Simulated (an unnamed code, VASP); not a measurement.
**CsH: VASP beside the unnamed code**

Wanted: the spread between two codes on one cell, functional and k mesh.

Main program and level: unnamed code; plane waves, with VASP 6.6.1 beside it; single point at PBEsol.

The database entry behind the starting cell differs from later determinations by our own check (0.1 to 0.3 % short, probably kX units), so it need not match the best structure at ambient conditions.

## (1) The structure

It takes space group Fm-3m (No. 225, cubic). The conventional cell has a = 6.376 Å, b = 6.376 Å, c = 6.376 Å, α = 90.00°, β = 90.00°, γ = 90.00°. Cs has 6 H at 3.19 Å nearest. Nearest to H lie 6 Cs at 3.19 Å. Farther neighbours are not listed.

## (2) the unnamed code: single point, PBEsol

The unnamed code runs on its default PAW (the set named soft_2) files.

A single point gives forces, pressure and levels at one fixed geometry, so differences don't come from the geometry; what else differs is listed under the comparison.

The input, input.yaml:

```yaml
crystal:
  lattice:
    - [0.0, 3.188, 3.188]
    - [3.188, 0.0, 3.188]
    - [3.188, 3.188, 0.0]
  atoms:
    - { symbol: Cs, position: [0.0, 0.0, 0.0] }
    - { symbol: H, position: [0.5, 0.5, 0.5] }
hamiltonian:
  xc: pbesol
  pseudopotentials: { kind: paw }
kpoints:
  mp_grid: { grid: [6, 6, 6] }
scf:
  occupations: { method: gaussian, width: 0.05 }
  n_extra_bands: 4
output:
  forces: true
  stress: true
  eigenvalues: true
```

Started as:

```bash
dft run input.yaml --threads 2 --pin off --max-ram 4608MiB --backend cpu --events-out ev --progress --plain --runs-dir out
```

Numbers of over 12 decimals in the logs are rounded to 6 here.

Output:

```text
scf.n_extra_bands = 4 over 5 filled bands (N_el = 10.0): the run solves 9 bands
Engine: dft, x86_64-unknown-linux-gnu
Pseudopotentials: kind: paw
Pseudopotential: Cs, paw, valence charge 9, recommended cutoff 420 eV (normal), Cs.paw
Pseudopotential: H, paw, valence charge 1, recommended cutoff 420 eV (normal), H.paw
Functional definition: PBEsol
  exchange = pbesol_x
  correlation = pbesol_c
Crystal: 2 atoms, lattice volume = 64.801 Å³
Basis set: ecut = 420 eV, 1243 PW (Γ), exchange–correlation on 64×64×64 points (8 copies of the dense FFT grid, shifted against one another)
Bands: 9, of which v1, the nominal top of the filled ones, is band 5 counted from 1 (4 counted from 0)
Symmetry: 48 space group operations
Space group: Fm-3m (ITA 225), of the structure as read, at distance tolerance 4.0e-5 Å
k-points: 16 of 216
Non-local potential: Cs, projectors of the file, l = 0: 3, l = 1: 2, l = 2: 2, l = 3: 2
Non-local potential: H, projectors of the file, l = 0: 2, l = 1: 1
PAW form: soft (Blöchl's): semilocal exchange-correlation on the pseudo side does not see the compensation charge
PAW frozen core: Cs, regenerated for the run's functional, and the local potential with it (the file was generated under x = pbe(κ = 0.804, μ = 0.219515), c = pbe(β = 0.066725))
PAW one-centre angular grid: Cs, 194 points (default); XC on 64 Gauss nodes
PAW one-centre angular grid: H, 110 points (default); XC on 64 Gauss nodes
Initial density: superposition of atomic densities (neutral atoms: chi_scale 0, normalization atom), corrected by the library's trained network
Initial wavefunctions: pseudopotential atomic-orbital guess
Functional: x = pbesol(κ = 0.804, μ = 0.123457), c = pbesol(β = 0.046)
SCF iter   1: F=—  HF=-5601.797598 eV  |F-HF|=—  |Δ(HF+E_count)|=         —  Δρ=4.34e-3  dr2=1.27e-2  ethr=1.77e-3  ⟨swp⟩=6.2  Hψ=1207  notcnv=0
preconditioner: auto → none  [insulator: Δε(μ)=2.025 eV  Ē_g=11.354 eV  σ=0.050 eV  W_gap=1.00  n_scr=14 (ndim 8)  ℏωp=13.0 eV  f_vac=0.018  D(μ)=0.00/eV (n_scr^D=0)  ε∞_Penn≈2.3]
SCF iter   2: F=—  HF=-5601.793539 eV  |F-HF|=—  |Δ(HF+E_count)|=   4.06e-3  Δρ=9.09e-4  dr2=4.63e-4  ethr=1.27e-4  ⟨swp⟩=1.9  Hψ=302  notcnv=0
SCF iter   3: F=—  HF=-5601.793481 eV  |F-HF|=—  |Δ(HF+E_count)|=   5.78e-5  Δρ=1.97e-4  dr2=1.79e-5  ethr=4.63e-6  ⟨swp⟩=1.9  Hψ=159  notcnv=0
SCF iter   4: F=—  HF=-5601.793487 eV  |F-HF|=—  |Δ(HF+E_count)|=   5.94e-6  Δρ=4.84e-5  dr2=8.05e-7  ethr=1.79e-7  ⟨swp⟩=2.1  Hψ=221  notcnv=0
iter 5 did not close the SCF: its close was put off for the readings that it lacked (scf_convergence_deferred on its scf_iter line)
SCF iter   5: F=-5601.793487 eV  HF=-5601.793487 eV  |F-HF|=1.32e-8  |Δ(HF+E_count)|=   4.22e-7  Δρ=6.38e-6  dr2=1.98e-8  ethr=8.05e-9  ⟨swp⟩=2.7  Hψ=222  notcnv=0
SCF iter   6: F=-5601.793487 eV  HF=-5601.793487 eV  |F-HF|=3.50e-10  |Δ(HF+E_count)|=   7.48e-9  Δρ=6.49e-7  dr2=2.36e-10  ethr=1.98e-10  ⟨swp⟩=2.2  Hψ=502  notcnv=0
SCF 1 converged in 6 iterations: F = -5601.793487 eV  dr2 = 2.36e-10
  greatest PAW one-centre occupation: 0.927 electrons in one spin orbital (limit 2), on the Cs atom at site 0 (counted from 0), in its partial waves of l = 0
SCF converged after 6 iterations
Free energy (F): -5601.793487 eV
Harris-Foulkes:  -5601.793487 eV  (|F-HF|=3.50e-10)
Internal energy: -5601.793487 eV  (E = F + TS)
E sigma→0 (E₀):  -5601.793487 eV
Fermi energy:    4.305877 eV
--- Per-component energies (eV) ---
  E_band       = -61.114302
  E_kinetic    = 154.916297
  E_local      = -265.802114  (includes V_loc(G=0)·N_el)
  E_nonlocal   = 32.392129
  E_hartree    = 88.541290
  E_xc         = -181.415954
  E_vxc        = -137.490224  (∫ρ·V_xc dr)
  E_paw        = -4983.883518  (= ΣΔE_a)
  E_vpaw       = -22.212079  (= ΣTr[D̂ρ^β])
  E_aug_tail   = -0.001048  (compensation charges beyond the density's cutoff)
  E_ewald      = -446.684729
  E_core_change = 0.144160  (= ΣΔE_core)
  E_smearing   = -0.000000  (= −TS)
  E_closure    = -0.000000  (closes the sum)
  Σ components = -5601.793487   (vs F -5601.793487, Δ=0.00e0)
--- Forces (eV/Å), atoms counted from 1 ---
  atom   1  Cs    -0.00000000     0.00000000    -0.00000000
  atom   2  H      0.00000000    -0.00000000    -0.00000000
  max |Σ_I F_I| component: 1.38e-30 eV/Å
--- Stress (GPa, compression-positive) ---
       -0.522660       0.000000       0.000000
        0.000000      -0.522660       0.000000
       -0.000000       0.000000      -0.522660
  P = ⅓ Tr σ = -0.5227 GPa (-5.227 kbar)
--- Band table (eV; the first three rows and the last of 16) ---
  k-point 0: bands = ["-18.2119", "-4.6491", "-4.6491", "-4.6491", "1.4557", "8.3717", "8.3717", "8.3717", "9.0464"]
  k-point 1: bands = ["-18.1926", "-4.8882", "-4.6731", "-4.6731", "1.8692", "7.4919", "8.5090", "8.5090", "8.8395"]
  k-point 2: bands = ["-18.1535", "-5.3086", "-4.7202", "-4.7202", "2.7191", "6.0755", "8.1550", "8.1550", "9.3934"]
  k-point 15: bands = ["-18.1086", "-5.2668", "-5.0434", "-4.9577", "2.3762", "6.7782", "7.9357", "8.7304", "11.4836"]
```

Elapsed: 0.61 s, on 2 threads of AMD EPYC 7B13 (Zen 3), shared host; peak memory 0.36 GiB; 0.97 s of CPU time.

The column dr2 measures how far the density is from self-consistency, as an energy; F and HF (Harris–Foulkes) agree once it is small.

The run ends at a pressure of -0.52 GPa.

## (3) VASP: single point, PBEsol

The same cell, functional, mesh and smearing now go to VASP, with its own data sets and cutoff.

Lines of VASP's logs that name or quote its potential files are left out.

The input, INCAR:

```
SYSTEM = CsH
PREC = Accurate
ENCUT = 400
EDIFF = 1E-05
NELM = 100
ISMEAR = 0
SIGMA = 0.05
LREAL = .FALSE.
ALGO = Normal
GGA = PS
NBANDS = 11
LORBIT = 11
LWAVE = .FALSE.
LCHARG = .FALSE.
KPAR = 4
```

The input, POSCAR:

```
CsH
1.0
    0.0000000000      3.1880000000      3.1880000000
    3.1880000000      0.0000000000      3.1880000000
    3.1880000000      3.1880000000      0.0000000000
Cs H
1 1
Direct
    0.0000000000      0.0000000000      0.0000000000
    0.5000000000      0.5000000000      0.5000000000
```

The input, KPOINTS:

```
Automatic mesh
0
Gamma
6 6 6
0 0 0
```

PAW data sets: Cs_sv and H (PBE family, release 64).

Started as:

```bash
mpirun -np 4 vasp_std
```

Output:

```text
[banner, memory and clock lines left out]
running    4 mpi-ranks, on    1 nodes
 distrk:  each k-point on    1 cores,    4 groups
 distr:  one band on    1 cores,    1 groups

 POSCAR found type information on POSCAR CsH
 POSCAR found :  2 types and       2 ions
|                                                                             |
|               ----> ADVICE to this user running VASP <----                  |
|                                                                             |
|     You enforced a specific xc type in the INCAR file but a different       |
|     [... a line on the potential file left out ...]
|     I HOPE YOU KNOW WHAT YOU ARE DOING!                                     |
|                                                                             |

 LDA part: xc-table for (Slater+PW92), standard interpolation
 POSCAR, INCAR and KPOINTS ok, starting setup
 FFT: planning ... GRIDC
 FFT: planning ... GRID_SOFT
 FFT: planning ... GRID
 WAVECAR not read
 entering main loop
       N       E                     dE             d eps       ncg     rms          rms(c)
DAV:   1     0.399493871770E+02    0.39949E+02   -0.36328E+03   352   0.618E+02
DAV:   2    -0.215737896995E+01   -0.42107E+02   -0.40339E+02   438   0.109E+02
DAV:   3    -0.528661673745E+01   -0.31292E+01   -0.31233E+01   427   0.333E+01
DAV:   4    -0.531367419311E+01   -0.27057E-01   -0.27055E-01   399   0.347E+00
DAV:   5    -0.531378690347E+01   -0.11271E-03   -0.11271E-03   445   0.234E-01    0.342E+00
DAV:   6    -0.469224820131E+01    0.62154E+00   -0.48941E-01   396   0.291E+00    0.143E+00
DAV:   7    -0.456692265821E+01    0.12533E+00   -0.54195E-01   382   0.269E+00    0.620E-01
DAV:   8    -0.458939347473E+01   -0.22471E-01   -0.64360E-02   364   0.112E+00    0.371E-01
DAV:   9    -0.458253583366E+01    0.68576E-02   -0.12996E-02   405   0.517E-01    0.395E-02
DAV:  10    -0.458286296818E+01   -0.32713E-03   -0.30513E-03   378   0.194E-01    0.351E-02
DAV:  11    -0.458294556728E+01   -0.82599E-04   -0.33443E-04   382   0.794E-02    0.243E-02
DAV:  12    -0.458292424312E+01    0.21324E-04   -0.69450E-05   419   0.386E-02    0.214E-03
DAV:  13    -0.458292540263E+01   -0.11595E-05   -0.78605E-06   334   0.114E-02
   1 F= -.45829254E+01 E0= -.45829254E+01  d E =-.449591E-17
```

From OUTCAR (step 3):

```text
ion  position               nearest neighbor table
   1  0.000  0.000  0.000-
   2  0.500  0.500  0.500-

  LATTYP: Found a face centered cubic cell.
 ALAT       =     6.3760000000

 Subroutine GETGRP returns: Found 48 space group operations
 (whereof 48 operations were pure point group operations)

The static configuration has the point symmetry O_h .

 Found     16 irreducible k-points:

   k-points           NKPTS =     16   k-points in BZ     NKDIM =     16   number of bands    NBANDS=     11

   dimension x,y,z NGX =    30 NGY =   30 NGZ =   30
   dimension x,y,z NGXF=    60 NGYF=   60 NGZF=   60

   ENCUT  =  400.0 eV  29.40 Ry    5.42 a.u.   7.35  7.35  7.35*2*pi/ulx,y,z

   NELECT =      10.0000    total number of electrons

 k-points in reciprocal lattice and weights: Automatic mesh
   0.00000000  0.00000000  0.00000000       0.005
   0.16666667  0.00000000  0.00000000       0.037
   0.33333333  0.00000000  0.00000000       0.037
   0.50000000  0.00000000  0.00000000       0.019
   0.16666667  0.16666667  0.00000000       0.028
   0.33333333  0.16666667  0.00000000       0.111
   0.50000000  0.16666667  0.00000000       0.111
  -0.33333333  0.16666667  0.00000000       0.111
  -0.16666667  0.16666667  0.00000000       0.056
[...]
-0.33333333  0.33333333  0.16666667       0.111
  -0.33333333  0.50000000  0.16666667       0.056

 average (electrostatic) potential at core
       1 -50.7626       2 -32.5415

 E-fermi :   0.3479

 k-point     1 :       0.0000    0.0000    0.0000
  band No.  band energies     occupation
      1     -21.3955      2.00000
      2      -7.8363      2.00000
      3      -7.8363      2.00000
      4      -7.8363      2.00000
      5      -1.7281      2.00000
      6       5.1858      0.00000
      7       5.1858      0.00000
      8       5.1858      0.00000
      9       5.8634      0.00000
     10       6.9594      0.00000
    ...

 k-point     2 :       0.1667    0.0000    0.0000
  band No.  band energies     occupation
      1     -21.3761      2.00000
      2      -8.0753      2.00000
      3      -7.8602      2.00000
      4      -7.8602      2.00000
      5      -1.3130      2.00000
      6       4.3248      0.00000
      7       5.3315      0.00000
      8       5.3315      0.00000
      9       5.7015      0.00000
     10       6.5473      0.00000
    ...

 k-point     3 :       0.3333    0.0000    0.0000
  band No.  band energies     occupation
      1     -21.3370      2.00000
      2      -8.4957      2.00000
      3      -7.9072      2.00000
      4      -7.9072      2.00000
      5      -0.4579      2.00000
      6       2.8978      0.00000
      7       4.9754      0.00000
      8       4.9754      0.00000
      9       6.3087      0.00000
     10       7.2848      0.00000
    ...

  Total       -0.2389951     -0.2389951     -0.2389951      0.0000000      0.0000000     -0.0000000
  in kB       -5.9090081     -5.9090081     -5.9090081      0.0000000      0.0000000     -0.0000000
  external PRESSURE =      -5.9090081 kB  Pullay stress =       0.0000000 kB

  energy-cutoff  :      400.00
  volume of cell :       64.80
      direct lattice vectors                 reciprocal lattice vectors
     0.000000000  3.188000000  3.188000000    -0.156838143  0.156838143  0.156838143
     3.188000000  0.000000000  3.188000000     0.156838143 -0.156838143  0.156838143
     3.188000000  3.188000000  0.000000000     0.156838143  0.156838143 -0.156838143

 POSITION                                       TOTAL-FORCE (eV/Angst)
 -----------------------------------------------------------------------------------
      0.00000      0.00000      0.00000        -0.000000      0.000000      0.000000
      3.18800      3.18800      3.18800         0.000000     -0.000000     -0.000000
 -----------------------------------------------------------------------------------
    total drift:                               -0.000000      0.000000      0.000000

  FREE ENERGIE OF THE ION-ELECTRON SYSTEM (eV)
  ---------------------------------------------------
  free  energy   TOTEN  =        -4.5829254026 eV

  energy  without entropy=       -4.5829254026  energy(sigma->0) =       -4.58292540

 total charge
# of ion       s       p       d       tot
------------------------------------------
    1        1.857   4.683   0.035   6.575
    2        0.474   0.000   0.000   0.474
--------------------------------------------------
tot          2.331   4.683   0.035   7.050

[... 3 further parts left out ...]
```

The run ends at a pressure of -0.59 GPa.

## (4) Differences

Known differences besides the potentials themselves: the cutoff is 420 eV in the unnamed code and 400 eV in VASP; the unnamed code makes its cores anew for this functional, VASP keeps those of its PBE data sets; VASP leaves aspherical gradient terms in its spheres out (LASPH is not set), the unnamed code keeps them. Total energies have different zeros and are not compared.

Both answers:

| quantity | unnamed code | VASP | difference |
| --- | --- | --- | --- |
| pressure (GPa) | -0.52 | -0.59 | +0.07 |
| gap on the k mesh (eV) | 2.146 | 2.126 | +0.020 |

A gap on the mesh is an upper bound, since the band edges may lie between its points. The unnamed code's pressure holds a Pulay correction of 0.02 GPa; VASP's holds none.

## (5) Summary of results

```
difference in gap on the k mesh (single point, PBEsol) : 0.020 eV
```

What this shows: The difference in gap on the k mesh is 0.020 eV (single point, PBEsol), within the 0.08 eV picked in this series as the mark of a large difference. How closely two codes agree says nothing of how well the functional describes the real material.

[Lines on the potential files, build, host, timing and source positions are cut from VASP's logs without a mark.]

[Logs are printed without paths, hosts, clocks, repeated set-up lines and the standing remarks that a program may print on its own settings, such as how far it seeks lower states.]

[Hosts, paths, dates, database ids (printed as entryN), source tags and the programs' standing remarks are cut or masked in the printed files.]
